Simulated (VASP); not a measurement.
# GaSi11O24 (a cell with a defect) in VASP: single point with PBE0

Aim: the single point of GaSi11O24 (a cell with a defect) with PBE0.

Program: VASP 6.6.1. These are calculated values, not measurements. Logs are shortened: lines on timing, memory, paths and dates and some standing lists are left out, and cuts for length are marked.

## (1) The cell of the first run

The cell holds a defect, 36 atoms: a = 7.454 Å, b = 7.454 Å, c = 10.042 Å, α = 70.32°, β = 70.32°, γ = 71.37°.

## (2) Single point, PBE0

The input, POSCAR:

```
GaSi11O24
1.0
   -2.5104095144      4.3481568267      5.5092742089
    5.0208190287      0.0000000000      5.5092742089
    5.0208190287      8.6963136534      0.0000000000
Si O Ga
11 24 1
Direct
    0.4043957955      0.9166395502      0.0397620703
    0.9027413942      0.4348517309      0.2767990765
   -0.0015585891     -0.0022251417      0.2633983882
    0.5001234461      0.4949655342      0.0094248999
    0.0913944815      0.5655957129      0.4514105541
    0.5930615516      0.0647944165      0.2054202512
    0.4009527501      0.9435106610      0.5411546629
    0.9016055064      0.4310176094      0.7802255521
    0.0022317338      0.0028845642      0.7619840440
    0.1029763802      0.5711539126      0.9410730310
    0.6031788060      0.0728038008      0.7080736273
    0.0621478546      0.4825724280      0.3306817624
    0.5596859194      0.9622900548      0.0985522844
    0.0591335838      0.8060104729      0.3909660137
    0.5638822166      0.2996764092      0.1329983432
    0.1817146953      0.0162220044      0.1171964453
    0.6849936059      0.5409770413      0.3455336016
    0.3026054647      0.4580216981      0.4775728903
    0.8173891455      0.9748293880      0.2186168539
    0.4276767496      0.6810297978      0.0800482485
    0.9372873928      0.1946621225      0.3191641085
    0.4359637599      0.0270181584      0.3631639337
    0.9482252941      0.5157301257      0.0980310794
    0.0658307257      0.4836316653      0.8267026922
    0.5619358823      1.0030140050      0.5859894005
    0.0776421088      0.8086033144      0.8844963845
    0.5882497836      0.3023518072      0.6644135022
    0.1770678660      0.0511505127      0.6157759359
    0.6850694744      0.5291515495      0.8685668712
    0.3248870703      0.4709166338      0.9592755703
    0.8256181252      0.9580211274      0.7261671880
    0.4183064349      0.7134611451      0.5968868513
    0.9271585971      0.1931002675      0.8299161625
    0.4448545310      0.0054164730      0.8643203085
    0.9211743900      0.5224758807      0.6061314055
    0.5003960724      0.5036735666      0.5201060052
```

The input, INCAR.step1:

```
PREC = Accurate ; ENCUT = 520
EDIFF = 1E-5 ; ISMEAR = -1
SIGMA = 0.01 ; LREAL = Auto
LASPH = T ; NELM = 120
ALGO = Normal ; ISIF = 2
LWAVE = T ; LCHARG = F
NBANDS = 124 ; GGA = PE
NELECT = 202.0 ; GGA_COMPAT = F
```

The input, INCAR.step2:

```
PREC = Accurate ; ENCUT = 520
EDIFF = 1E-6 ; ISMEAR = -1
SIGMA = 0.01 ; LREAL = Auto
LASPH = T ; NELM = 120
ALGO = Normal ; ISIF = 2
LWAVE = F ; LCHARG = F
GGA = PE ; LHFCALC = T
AEXX = 0.25 ; PRECFOCK = Fast
NBANDS = 124 ; ISTART = 1
NELECT = 202.0 ; GGA_COMPAT = F
```

The input, KPOINTS:

```
Automatic mesh
0
Gamma
  1 1 1
  0.25 0.25 0.25
```

Potentials or basis: VASP PAW PBE potentials, release 64 (Si, O, Ga_d).

The run is started by

```sh
$ cat potpaw_PBE.64/Si/POTCAR potpaw_PBE.64/O/POTCAR potpaw_PBE.64/Ga_d/POTCAR > POTCAR
$ cp INCAR.step1 INCAR
$ mpirun -np 1 vasp_std > vasp.out
$ cp INCAR.step2 INCAR
$ mpirun -np 1 vasp_std > vasp.out
```

OUTCAR:

```text
PREC = Accurate
   ENCUT = 520
   EDIFF = 1E-6
   ISMEAR = -1
   LREAL = Auto
   LASPH = T
   NELM = 120
   ISIF = 2
   GGA = PE
   LHFCALC = T
   AEXX = 0.25
   PRECFOCK = Fast
   ISTART = 1
   NELECT = 202.0

 ion  position               nearest neighbor table
   1  0.404  0.917  0.040-  34 1.62  16 1.63  13 1.63  20 1.63   4 3.09   3 3.12   6 3.13  11 3.13

   2  0.903  0.435  0.277-  17 1.59  12 1.63  23 1.64  21 1.65   5 3.11   3 3.14  10 3.15
   3  0.998  0.998  0.263-  21 1.62  14 1.62  19 1.63  16 1.64   1 3.12   6 3.12   5 3.13   2 3.14

   4  0.500  0.495  0.009-  15 1.62  29 1.62  20 1.63  30 1.63   1 3.09  10 3.10   8 3.11   6 3.14

   5  0.091  0.566  0.451-  18 1.59  12 1.63  35 1.65  14 1.65   8 3.07   2 3.11   3 3.13
   6  0.593  0.065  0.205-  22 1.62  19 1.62  15 1.63  13 1.63   3 3.12   7 3.12   1 3.13   4 3.14

   7  0.401  0.944  0.541-  32 1.59  25 1.64  22 1.64  28 1.64   9 3.05  11 3.12   6 3.12
   8  0.902  0.431  0.780-  35 1.62  29 1.63  33 1.64  24 1.64   5 3.07   9 3.09   4 3.11  10 3.12

   9  0.002  0.003  0.762-  28 1.62  31 1.63  26 1.63  33 1.64  11 3.05   7 3.05   8 3.09  10 3.10

  10  0.103  0.571  0.941-  23 1.62  30 1.63  24 1.63  26 1.63   4 3.10   9 3.10   8 3.12   2 3.15

  11  0.603  0.073  0.708-  27 1.59  25 1.63  31 1.65  34 1.65   9 3.05   7 3.12   1 3.13
  12  0.062  0.483  0.331-   2 1.63   5 1.63
  13  0.560  0.962  0.099-   6 1.63   1 1.63
  14  0.059  0.806  0.391-   3 1.62   5 1.65
  15  0.564  0.300  0.133-   4 1.62   6 1.63
  16  0.182  0.016  0.117-   1 1.63   3 1.64
  17  0.685  0.541  0.346-   2 1.59  36 1.83
[... 16 lines left out ...]
  34  0.445  0.005  0.864-   1 1.62  11 1.65
  35  0.921  0.522  0.606-   8 1.62   5 1.65
  36  0.500  0.504  0.520-  32 1.82  18 1.82  27 1.82  17 1.83

  LATTYP: Found a base centered monoclinic cell.
 ALAT       =    12.1085520585
 B/A-ratio  =     0.7181959999
 C/A-ratio  =     0.8293013078
 COS(beta)  =    -0.4146506539

  Lattice vectors:

 A1 = (   2.5104095144,  -4.3481568267,  -5.5092742089)
 A2 = (  -5.0208190287,   0.0000000000,  -5.5092742089)
 A3 = (   5.0208190287,   8.6963136534,   0.0000000000)

Analysis of symmetry for initial positions (statically):
=====================================================================
 Subroutine PRICEL returns:
 Original cell was already a primitive cell.

 Routine SETGRP: Setting up the symmetry group for a
 base centered monoclinic supercell.

 Subroutine GETGRP returns: Found  1 space group operations
 (whereof  1 operations were pure point group operations)
 out of a pool of  4 trial point group operations.

The static configuration has the point symmetry C_1 .

Analysis of symmetry for dynamics (positions and initial velocities):
=====================================================================
 Subroutine PRICEL returns:
 Original cell was already a primitive cell.

 Routine SETGRP: Setting up the symmetry group for a
 base centered monoclinic supercell.

 Subroutine GETGRP returns: Found  1 space group operations
 (whereof  1 operations were pure point group operations)
 out of a pool of  4 trial point group operations.

The dynamic configuration has the point symmetry C_1 .

 Subroutine INISYM returns: Found  1 space group operations
 (whereof  1 operations are pure point group operations),
 and found     1 'primitive' translations

----------------------------------------------------------------------------------------

                                     Primitive cell

  volume of cell :     481.0987

  direct lattice vectors                    reciprocal lattice vectors
    -2.510409514  4.348156827  5.509274209    -0.099585346  0.057495626  0.090756056
     5.020819029  0.000000000  5.509274209     0.099585346 -0.057495626  0.090756056
     5.020819029  8.696313653  0.000000000     0.049792673  0.086243439 -0.045378028

  length of vectors
     7.453906763  7.453906763 10.041638057     0.146491126  0.146491126  0.109436770

  position of ions in fractional coordinates (direct lattice)
     0.404395796  0.916639550  0.039762070
     0.902741394  0.434851731  0.276799076
     0.998441411  0.997774858  0.263398388
     0.500123446  0.494965534  0.009424900
     0.091394481  0.565595713  0.451410554
     0.593061552  0.064794416  0.205420251
[... 28 lines left out ...]
     0.921174390  0.522475881  0.606131406
     0.500396072  0.503673567  0.520106005

  ion indices of the primitive-cell ions
   primitive index   ion index
                 1           1
                 2           2
                 3           3
                 4           4
                 5           5
                 6           6
[... 28 lines left out ...]
                35          35
                36          36

----------------------------------------------------------------------------------------

 KPOINTS: Automatic mesh

Automatic generation of k-mesh.
 Grid dimensions read from file:
 generate k-points for:    1    1    1

 Generating k-lattice:

  Cartesian coordinates                     Fractional coordinates (reciprocal lattice)
    -0.099585346  0.057495626  0.090756056     1.000000000  0.000000000  0.000000000
     0.099585346 -0.057495626  0.090756056     0.000000000  1.000000000 -0.000000000
     0.049792673  0.086243439 -0.045378028     0.000000000  0.000000000  1.000000000

  Length of vectors
     0.146491126  0.146491126  0.109436770

  Shift w.r.t. Gamma in fractional coordinates (k-lattice)
     0.250000000  0.250000000  0.250000000

 Subroutine IBZKPT returns following result:
 ===========================================

 Found      1 irreducible k-points:

 Following reciprocal coordinates:
            Coordinates               Weight
  0.250000  0.250000  0.250000      2.000000
   k-points           NKPTS =      1   k-points in BZ     NKDIM =      2   number of bands    NBANDS=    124
   number of dos      NEDOS =    301   number of ions     NIONS =     36
   total plane-waves  NPLWV = 250880
   dimension x,y,z NGX =    56 NGY =   56 NGZ =   80
   dimension x,y,z NGXF=   112 NGYF=  112 NGZF=  160
   ions per type =              11  24   1
   NGX,Y,Z   is equivalent  to a cutoff of  12.49, 12.49, 13.24 a.u.
   NGXF,Y,Z  is equivalent  to a cutoff of  24.98, 24.98, 26.49 a.u.
 SYSTEM =  unknown system
   PREC   = accura    normal or accurate (medium, high low for compatibility)
   ISTART =      1    job   : 0-new  1-cont  2-samecut
   ICHARG =      0    charge: 1-file 2-atom 10-const
   ISPIN  =      1    spin polarized calculation?
   LNONCOLLINEAR =      F non collinear calculations
   LSORBIT =      F    spin-orbit coupling
   LASPH  =      T    aspherical Exc in radial PAW
   ENCUT  =  520.0 eV  38.22 Ry    6.18 a.u.  13.86 13.86 18.67*2*pi/ulx,y,z
   NELM   =    120;   NELMIN=  2; NELMDL=  0     # of ELM steps
   EDIFF  = 0.1E-05   stopping-criterion for ELM
   LREAL  =      T    real-space projection
   EDIFFG = 0.1E-04   stopping-criterion for IOM
   NSW    =      0    number of steps for IOM
   IBRION =     -1    ionic relax: 0-MD 1-quasi-New 2-CG
   NFREE  =      0    steps in history (QN), initial steepest desc. (CG)
   ISIF   =      2    stress and relaxation
   ISYM   =      3    0-nonsym 1-usesym 2-fastsym
   POTIM  = 0.5000    time-step for ionic-motion
   TEBEG  =    0.0;   TEEND  =   0.0 temperature during run
   PSTRESS=    0.0 pullay stress
   NELECT =     202.0000    total number of electrons
   NUPDOWN=      -1.0000    fix difference up-down
   EMIN   =  10.00;   EMAX   =-10.00  energy-range for DOS
   EFERMI =   0.00;   METHOD = LEGACY
   ISMEAR =    -1;   SIGMA  =   0.01  broadening in eV -4-tet -1-fermi 0-gaus
   EFERMI_NEDOS =   21; number of points for ismear=-14 and -15
   IALGO  =     38    algorithm
   IMIX   =      1    mixing-type and parameters
     AMIX     =   0.40;   BMIX     =  1.00
     AMIX_MAG =   1.60;   BMIX_MAG =  1.00
  volume/ion in A,a.u.               =      13.36        90.18
  Fermi-wavevector in a.u.,A,eV,Ry     =   1.225878  2.316573 20.446519  1.502777
  Thomas-Fermi vector in A             =   2.360900
   LORBIT       =      0    0 simple, 1 ext, 2 COOP (PROOUT), +10 PAW based schemes
   GGA     = PE    functional components
   LHFCALC =     T    Hartree Fock is set to
   PRECFOCK=fast      Normal, Fast or Accurate (Low or Medium for compatibility)
   ENCUT4O =  -1.0   cutoff for four orbital integrals eV
   NKREDX  =     1    reduce k-point grid by
   NKREDY  =     1    reduce k-point grid by
   NKREDZ  =     1    reduce k-point grid by
   AEXX    =    0.2500 exact exchange contribution
   HFSCREEN=    0.0000 screening length (either q_TF or 0.3 A-1)
   HFSCREENC=   0.0000 screening length for correlation (either q_TF or 0.3 A-1)
   ENCUTFOCK=  -1.0 apply spherical cutoff to Coloumb kernel
   IVDW    =     0    specifies the selected vdW correction
   LEPSILON=     F    determine dielectric tensor
   LRPA    =     F    only Hartree local field effects (RPA)
 non-spin polarized calculation
  energy-cutoff  :      520.00
  volume of cell :      481.10
 maximum number of plane-waves:     12934
 NGX is ok and might be reduce to    56
  NGX = 30; NGY = 30; NGZ = 40

 number of electron     201.9999993 magnetization

 Free energy of the ion-electron system (eV)
  ---------------------------------------------------
  ext. energy  EPLUGINS =         0.00000000
  ---------------------------------------------------
  free energy    TOTEN  =      -359.76767844 eV

  energy without entropy =     -359.76767844  energy(sigma->0) =     -359.76767844

 E-fermi :  -0.3431     XC(G=0):  -7.0642

 val. band max:       -0.6569838487   @ k =   0.2500   0.2500   0.2500
 cond. band min:       7.5017453925   @ k =   0.2500   0.2500   0.2500
 fundamental gap:      8.1587292413
 Fermi energy:        -0.3431475736

 k-point     1 :       0.2500    0.2500    0.2500
  band No.  band energies     occupation
      1     -21.9698      2.00000
      2     -21.6146      2.00000
      3     -21.3911      2.00000
      4     -21.3233      2.00000
      5     -21.2591      2.00000
      6     -21.1459      2.00000
[... 105 lines left out ...]
    112      10.7143      0.00000
    113      10.8175      0.00000
 [bands above 113 left out]

------------------------ aborting loop because EDIFF is reached ----------------------------------------

  FORCE on cell =-STRESS in cart. coord.  units (eV):
  Direction    XX          YY          ZZ          XY          YZ          ZX
  --------------------------------------------------------------------------------------
  -------------------------------------------------------------------------------------
  Total       -5.3472999     -7.3643612     -6.7151361     -1.6151854      0.4540707     -1.2287860
  in kB      -17.8078291    -24.5251412    -22.3630614     -5.3789663      1.5121675     -4.0921609
  external PRESSURE =     -21.5653439 kB  Pullay stress =       0.0000000 kB

 VOLUME and BASIS-vectors are now :
 -----------------------------------------------------------------------------
  energy-cutoff  :      520.00
  volume of cell :      481.10
      direct lattice vectors                 reciprocal lattice vectors
    -2.510409514  4.348156827  5.509274209    -0.099585346  0.057495626  0.090756056
     5.020819029  0.000000000  5.509274209     0.099585346 -0.057495626  0.090756056
     5.020819029  8.696313653  0.000000000     0.049792673  0.086243439 -0.045378028

 POSITION                                       TOTAL-FORCE (eV/Angst)
 -----------------------------------------------------------------------------------
      3.78672      2.10416      7.27795         0.001939     -0.019981     -0.012467
      1.30682      6.33239      7.36917         0.008610     -0.052284      0.028461
      3.82563      6.63197     10.99770        -0.001307     -0.009451      0.004812
      1.27694      2.25658      5.48222         0.000478      0.025638      0.007423
      4.87677      4.32301      3.61954        -0.060172      0.022271     -0.019926
     -0.13213      4.36512      3.62431        -0.017921     -0.018816      0.020420
[... 28 lines left out ...]
      3.35401      9.27652      7.95347        -0.204658      0.294578      0.192135
      3.88401      6.69881      5.53169         0.043885      0.025992     -0.021314
 -----------------------------------------------------------------------------------
    total drift:                                0.002675     -0.003835      0.002935

  FREE ENERGIE OF THE ION-ELECTRON SYSTEM (eV)
  ---------------------------------------------------
  free  energy   TOTEN  =      -359.7676784412 eV

  energy  without entropy=     -359.7676784412  energy(sigma->0) =     -359.76767844
```

Run time: 12 min. Hardware: 1 thread of AMD EPYC 7R43 (Zen 3), shared host; peak memory 0.61 GiB.

What came out:

```yaml
Free_energy: -359.7677 eV
Largest_force: 0.484 eV/Å
```

Forces on the atoms (eV/Å):
```
Si   0.002 -0.020 -0.012
Si   0.009 -0.052  0.028
Si  -0.001 -0.009  0.005
Si   0.000  0.026  0.007
Si  -0.060  0.022 -0.020
Si  -0.018 -0.019  0.020
Si   0.028 -0.007 -0.013
Si   0.060 -0.011 -0.007
Si   0.014  0.039 -0.001
Si  -0.048  0.023 -0.002
Si  -0.002  0.021  0.007
O    0.312 -0.031 -0.191
O    0.310 -0.060 -0.124
O   -0.202 -0.259 -0.131
O   -0.161 -0.222 -0.148
O   -0.112  0.299 -0.151
O   -0.264  0.346 -0.045
O    0.385 -0.124  0.101
O    0.318  0.055  0.131
O   -0.135 -0.297  0.195
O   -0.119 -0.274  0.121
O   -0.189  0.246  0.148
O   -0.141  0.224  0.167
O    0.303 -0.010 -0.173
O    0.276  0.041 -0.198
O   -0.170 -0.283 -0.174
O   -0.294 -0.222 -0.313
O   -0.153  0.305 -0.221
O   -0.151  0.235 -0.197
O    0.335  0.052  0.153
O    0.342  0.022  0.225
O   -0.031 -0.325  0.292
O   -0.161 -0.302  0.177
O   -0.122  0.251  0.172
O   -0.205  0.295  0.192
Ga   0.044  0.026 -0.021
```

Caveat: the k points lie up to 0.92 Å⁻¹ apart; the cell carries a net charge on a neutralising background, which shifts energy and pressure; the cell is charged against a uniform background, so pressure and absolute levels hang on convention; the PAW data sets were made with another functional, which shifts forces and pressure a little.
